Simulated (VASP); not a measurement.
# SmZn (Pm-3m) in VASP: a series of runs

Aim: see how the results for SmZn move with the level of theory and the settings. Levels: LDA, PBEsol. Tasks: electric field gradients.

All numbers are computed with VASP 6.6.1; they aren't measurements. Logs are shortened: lines on timing, memory, paths and dates and some standing lists are left out, and cuts for length are marked.

**1. Starting point**

It takes space group Pm-3m (No. 221, cubic). The conventional cell has a = 3.622 Å, b = 3.622 Å, c = 3.622 Å, α = 90.00°, β = 90.00°, γ = 90.00°. Around Sm (site symmetry m-3m) lie 8 Zn at 3.14 Å. Zn (site symmetry m-3m) is surrounded by 8 Sm at 3.14 Å.

**2. Electric field gradients, LDA, collinear spin, typed start**

File INCAR:

```
PREC = Accurate
ENCUT = 520
EDIFF = 1E-8
ISMEAR = -1
SIGMA = 0.03
LREAL = F
LASPH = T
NELM = 150
ALGO = Normal
ISIF = 2
LWAVE = F
LCHARG = F
ISPIN = 2
MAGMOM = 5 0
LORBIT = 11
LMAXMIX = 6
GGA = CA
LEFG = T
NBANDS = 25
```

File KPOINTS:

```
regular mesh
0
Gamma
  11 11 11
```

File POSCAR:

```
SmZn
1.0
    3.6220000000      0.0000000000      0.0000000000
    0.0000000000      3.6220000000      0.0000000000
    0.0000000000      0.0000000000      3.6220000000
Sm Zn
1 1
Direct
    0.0000000000      0.0000000000      0.0000000000
    0.5000000000      0.5000000000      0.5000000000
```

Potentials or basis: VASP PAW PBE potentials, release 64 (Sm, Zn).

Command:

```
$ cat potpaw_PBE.64/Sm/POTCAR potpaw_PBE.64/Zn/POTCAR > POTCAR
$ mpirun -np 1 vasp_std > vasp.out
```

OUTCAR:

```text
PREC = Accurate
   ENCUT = 520
   EDIFF = 1E-8
   ISMEAR = -1
   LREAL = F
   LASPH = T
   NELM = 150
   ISIF = 2
   ISPIN = 2
   LORBIT = 11
   GGA = CA

 ion  position               nearest neighbor table
   1  0.000  0.000  0.000-   2 3.14   2 3.14   2 3.14   2 3.14   2 3.14   2 3.14   2 3.14   2 3.14

   2  0.500  0.500  0.500-   1 3.14   1 3.14   1 3.14   1 3.14   1 3.14   1 3.14   1 3.14   1 3.14

  LATTYP: Found a simple cubic cell.
 ALAT       =     3.6220000000

  Lattice vectors:

 A1 = (   3.6220000000,   0.0000000000,   0.0000000000)
 A2 = (   0.0000000000,   3.6220000000,   0.0000000000)
 A3 = (   0.0000000000,   0.0000000000,   3.6220000000)

Analysis of symmetry for initial positions (statically):
=====================================================================
 Subroutine PRICEL returns:
 Original cell was already a primitive cell.

 Routine SETGRP: Setting up the symmetry group for a
 simple cubic supercell.

 Subroutine GETGRP returns: Found 48 space group operations
 (whereof 48 operations were pure point group operations)
 out of a pool of 48 trial point group operations.

The static configuration has the point symmetry O_h .

Analysis of symmetry for dynamics (positions and initial velocities):
=====================================================================
 Subroutine PRICEL returns:
 Original cell was already a primitive cell.

 Routine SETGRP: Setting up the symmetry group for a
 simple cubic supercell.

 Subroutine GETGRP returns: Found 48 space group operations
 (whereof 48 operations were pure point group operations)
 out of a pool of 48 trial point group operations.

The dynamic configuration has the point symmetry O_h .

Analysis of structural, dynamic, and magnetic symmetry:
=====================================================================
 Subroutine PRICEL returns:
 Original cell was already a primitive cell.

 Routine SETGRP: Setting up the symmetry group for a
 simple cubic supercell.

 Subroutine GETGRP returns: Found 48 space group operations
 (whereof 48 operations were pure point group operations)
 out of a pool of 48 trial point group operations.

The overall configuration has the point symmetry O_h .

 Subroutine INISYM returns: Found 48 space group operations
 (whereof 48 operations are pure point group operations),
 and found     1 'primitive' translations

----------------------------------------------------------------------------------------

                                     Primitive cell

  volume of cell :      47.5166

  direct lattice vectors                    reciprocal lattice vectors
     3.622000000  0.000000000  0.000000000     0.276090558  0.000000000  0.000000000
     0.000000000  3.622000000  0.000000000     0.000000000  0.276090558  0.000000000
     0.000000000  0.000000000  3.622000000     0.000000000  0.000000000  0.276090558

  length of vectors
     3.622000000  3.622000000  3.622000000     0.276090558  0.276090558  0.276090558

  position of ions in fractional coordinates (direct lattice)
     0.000000000  0.000000000  0.000000000
     0.500000000  0.500000000  0.500000000

  ion indices of the primitive-cell ions
   primitive index   ion index
                 1           1
                 2           2

----------------------------------------------------------------------------------------

 KPOINTS: regular mesh

Automatic generation of k-mesh.
 Grid dimensions read from file:
 generate k-points for:   11   11   11

 Generating k-lattice:

  Cartesian coordinates                     Fractional coordinates (reciprocal lattice)
     0.025099142  0.000000000  0.000000000     0.090909091  0.000000000  0.000000000
     0.000000000  0.025099142  0.000000000     0.000000000  0.090909091  0.000000000
     0.000000000  0.000000000  0.025099142     0.000000000  0.000000000  0.090909091

  Length of vectors
     0.025099142  0.025099142  0.025099142

  Shift w.r.t. Gamma in fractional coordinates (k-lattice)
     0.000000000  0.000000000  0.000000000

 Subroutine IBZKPT returns following result:
 ===========================================

 Found     56 irreducible k-points:

 Following reciprocal coordinates:
            Coordinates               Weight
  0.000000  0.000000  0.000000      1.000000
  0.090909  0.000000  0.000000      6.000000
  0.181818  0.000000  0.000000      6.000000
  0.272727  0.000000  0.000000      6.000000
  0.363636  0.000000  0.000000      6.000000
  0.454545  0.000000  0.000000      6.000000
[... 16 lines left out ...]
  0.181818  0.090909  0.090909     24.000000
  0.272727  0.090909  0.090909     24.000000
 [... further k-points ...]
   k-points           NKPTS =     56   k-points in BZ     NKDIM =     56   number of bands    NBANDS=     25
   number of dos      NEDOS =    301   number of ions     NIONS =      2
   total plane-waves  NPLWV =  21952
   dimension x,y,z NGX =    28 NGY =   28 NGZ =   28
   dimension x,y,z NGXF=    56 NGYF=   56 NGZF=   56
   ions per type =               1   1
   NGX,Y,Z   is equivalent  to a cutoff of  12.85, 12.85, 12.85 a.u.
   NGXF,Y,Z  is equivalent  to a cutoff of  25.70, 25.70, 25.70 a.u.
 SYSTEM =  unknown system
   PREC   = accura    normal or accurate (medium, high low for compatibility)
   ISTART =      0    job   : 0-new  1-cont  2-samecut
   ICHARG =      2    charge: 1-file 2-atom 10-const
   ISPIN  =      2    spin polarized calculation?
   LNONCOLLINEAR =      F non collinear calculations
   LSORBIT =      F    spin-orbit coupling
   LASPH  =      T    aspherical Exc in radial PAW
   ENCUT  =  520.0 eV  38.22 Ry    6.18 a.u.   6.73  6.73  6.73*2*pi/ulx,y,z
   NELM   =    150;   NELMIN=  2; NELMDL= -5     # of ELM steps
   EDIFF  = 0.1E-07   stopping-criterion for ELM
   LREAL  =      F    real-space projection
   EDIFFG = 0.1E-06   stopping-criterion for IOM
   NSW    =      0    number of steps for IOM
   IBRION =     -1    ionic relax: 0-MD 1-quasi-New 2-CG
   NFREE  =      0    steps in history (QN), initial steepest desc. (CG)
   ISIF   =      2    stress and relaxation
   ISYM   =      2    0-nonsym 1-usesym 2-fastsym
   POTIM  = 0.5000    time-step for ionic-motion
   TEBEG  =    0.0;   TEEND  =   0.0 temperature during run
   PSTRESS=    0.0 pullay stress
   NELECT =      28.0000    total number of electrons
   NUPDOWN=      -1.0000    fix difference up-down
   EMIN   =  10.00;   EMAX   =-10.00  energy-range for DOS
   EFERMI =   0.00;   METHOD = LEGACY
   ISMEAR =    -1;   SIGMA  =   0.03  broadening in eV -4-tet -1-fermi 0-gaus
   EFERMI_NEDOS =   21; number of points for ismear=-14 and -15
   IALGO  =     38    algorithm
   IMIX   =      4    mixing-type and parameters
     AMIX     =   0.40;   BMIX     =  1.00
     AMIX_MAG =   1.60;   BMIX_MAG =  1.00
  volume/ion in A,a.u.               =      23.76       160.33
  Fermi-wavevector in a.u.,A,eV,Ry     =   1.372500  2.593649 25.630065  1.883757
  Thomas-Fermi vector in A             =   2.498102
   LORBIT       =     11    0 simple, 1 ext, 2 COOP (PROOUT), +10 PAW based schemes
   GGA     = CA    functional components
   LHFCALC =     F    Hartree Fock is set to
   AEXX    =    0.0000 exact exchange contribution
   IVDW    =     0    specifies the selected vdW correction
   LEPSILON=     F    determine dielectric tensor
   LRPA    =     F    only Hartree local field effects (RPA)
 spin polarized calculation
  energy-cutoff  :      520.00
  volume of cell :       47.52
 maximum number of plane-waves:      1309
 NGX is ok and might be reduce to    28
   NGX = 13   NGY = 13   NGZ = 13

 number of electron      27.9999966 magnetization       5.8909958

 Free energy of the ion-electron system (eV)
  ---------------------------------------------------
  ext. energy  EPLUGINS =         0.00000000
  ---------------------------------------------------
  free energy    TOTEN  =       -11.94702059 eV

  energy without entropy =      -11.91523802  energy(sigma->0) =      -11.93112931

 E-fermi :   2.7201     XC(G=0): -10.8353

 val. band max:        2.7195001465   @ k =   0.4545   0.4545   0.4545
 cond. band min:       2.7225569220   @ k =   0.4545   0.3636   0.0909
 fundamental gap:      0.0030567755
 Fermi energy:         2.7201452009

 spin component 1

 k-point     1 :       0.0000    0.0000    0.0000
  band No.  band energies     occupation
      1     -36.8998      1.00000
      2     -16.4075      1.00000
      3     -16.4075      1.00000
      4     -16.4075      1.00000
      5      -4.4918      1.00000
      6      -4.4918      1.00000
[... 17 lines left out ...]
     24       7.8634      0.00000
     25       7.8634      0.00000

 k-point     2 :       0.0909    0.0000    0.0000
  band No.  band energies     occupation
      1     -36.8969      1.00000
      2     -16.4589      1.00000
      3     -16.4033      1.00000
      4     -16.4033      1.00000
      5      -4.4875      1.00000
      6      -4.4757      1.00000
[... 608 lines left out ...]
 k-point    24 :       0.2727    0.0909    0.0909
  band No.  band energies     occupation
      1     -36.8727      1.00000
      2     -16.7509      1.00000
      3     -16.4239      1.00000
      4     -16.4175      1.00000
      5      -4.4410      1.00000
      6      -4.3695      1.00000
[... 17 lines left out ...]
     24      10.4162      0.00000
     25      11.0662      0.00000

 [... further k-points ...]

 spin component 2

 k-point     1 :       0.0000    0.0000    0.0000
  band No.  band energies     occupation
      1     -34.5702      1.00000
      2     -14.6208      1.00000
      3     -14.6208      1.00000
      4     -14.6208      1.00000
      5      -4.4690      1.00000
      6      -4.4690      1.00000
[... 17 lines left out ...]
     24       8.7454      0.00000
     25       8.7454      0.00000

 k-point     2 :       0.0909    0.0000    0.0000
  band No.  band energies     occupation
      1     -34.5667      1.00000
      2     -14.6838      1.00000
      3     -14.6157      1.00000
      4     -14.6157      1.00000
      5      -4.4651      1.00000
      6      -4.4529      1.00000
[... 608 lines left out ...]
 k-point    24 :       0.2727    0.0909    0.0909
  band No.  band energies     occupation
      1     -34.5374      1.00000
      2     -15.0356      1.00000
      3     -14.6413      1.00000
      4     -14.6323      1.00000
      5      -4.4213      1.00000
      6      -4.3481      1.00000
[... 17 lines left out ...]
     24      11.1381      0.00000
     25      11.7625      0.00000

 [... further k-points ...]
[... 5 lines left out ...]
  --------------------------------------------------------------------------------------
  -------------------------------------------------------------------------------------
  Total       -0.6807669     -0.6807669     -0.6807669      0.0000000      0.0000000      0.0000000
  in kB      -22.9542786    -22.9542786    -22.9542786      0.0000000      0.0000000      0.0000000
  external PRESSURE =     -22.9542786 kB  Pullay stress =       0.0000000 kB

 VOLUME and BASIS-vectors are now :
 -----------------------------------------------------------------------------
  energy-cutoff  :      520.00
  volume of cell :       47.52
      direct lattice vectors                 reciprocal lattice vectors
     3.622000000  0.000000000  0.000000000     0.276090558  0.000000000  0.000000000
     0.000000000  3.622000000  0.000000000     0.000000000  0.276090558  0.000000000
     0.000000000  0.000000000  3.622000000     0.000000000  0.000000000  0.276090558

 POSITION                                       TOTAL-FORCE (eV/Angst)
 -----------------------------------------------------------------------------------
      0.00000      0.00000      0.00000         0.000000      0.000000      0.000000
      1.81100      1.81100      1.81100         0.000000      0.000000      0.000000
 -----------------------------------------------------------------------------------
    total drift:                                0.000000      0.000000      0.000000

  FREE ENERGIE OF THE ION-ELECTRON SYSTEM (eV)
  ---------------------------------------------------
  free  energy   TOTEN  =       -11.9470205882 eV

  energy  without entropy=      -11.9152380236  energy(sigma->0) =      -11.93112931

 Electric field gradients (V/A^2)
---------------------------------------------------------------------
 ion       V_xx      V_yy      V_zz      V_xy      V_xz      V_yz
---------------------------------------------------------------------
   1       0.000     0.000     0.000    -0.000    -0.000     0.000
   2       0.000     0.000    -0.000     0.000    -0.000     0.000
---------------------------------------------------------------------

 Electric field gradients after diagonalization (V/A^2)
 (convention: |V_zz| > |V_xx| > |V_yy|)
----------------------------------------------------------------------
 ion       V_xx      V_yy      V_zz     asymmetry (V_yy - V_xx)/ V_zz
----------------------------------------------------------------------
   1       0.000     0.000     0.000      -0.106
   2      -0.000     0.000     0.000       1.397
----------------------------------------------------------------------

           NMR quadrupolar parameters

 Cq : quadrupolar parameter    Cq=e*Q*V_zz/h
 eta: asymmetry parameters     (V_yy - V_xx)/ V_zz
 Q  : nuclear electric quadrupole moment in mb (millibarn)
----------------------------------------------------------------------
 ion       Cq(MHz)       eta       Q (mb)
----------------------------------------------------------------------
   1       0.000      -0.106       1.000
   2       0.000       1.397       1.000
----------------------------------------------------------------------

 total charge

# of ion       s       p       d       f       tot
--------------------------------------------------
    1        2.052   5.589   0.440   5.509  13.589
    2        0.735   0.373   9.697   0.000  10.805
--------------------------------------------------
tot          2.786   5.962  10.137   5.509  24.393

 magnetization (x)

# of ion       s       p       d       f       tot
--------------------------------------------------
    1       -0.006  -0.058   0.082   5.476   5.495
    2       -0.014   0.024   0.007   0.000   0.016
--------------------------------------------------
tot         -0.020  -0.034   0.089   5.476   5.511
```

Wall time 80 s (1 thread of Intel Xeon 6975P-C (Granite Rapids), shared host); peak memory 0.24 GiB.

What came out:

| Quantity | Value |
| --- | --- |
| Free energy | -11.9470 eV |
| Pressure | -2.3 GPa |
| Band gap on the k mesh | none (metal or under the smearing width) |
| Net moment | 5.89 μB per cell |
| Site moments | Sm +5.50; Zn +0.02 μB |
| Valence electrons inside the program's atomic spheres | Sm 13.59; Zn 10.80 |

Electric field gradients, principal values (V/Å²):
| atom | Vxx | Vyy | Vzz |
| --- | --- | --- | --- |
| 1 Sm | 0.000 | 0.000 | 0.000 |
| 2 Zn | 0.000 | 0.000 | 0.000 |

Caveat: the magnetic or orbital state may not be the lowest; the PAW data sets were made with another functional, which shifts forces and pressure a little; spin-orbit coupling is left out, which moves the levels of the heavy elements; without U or exact exchange the f levels are misplaced, which can shift volumes. The state reached can hang on the start; a lower one may exist.

[end of part 1 of 2]
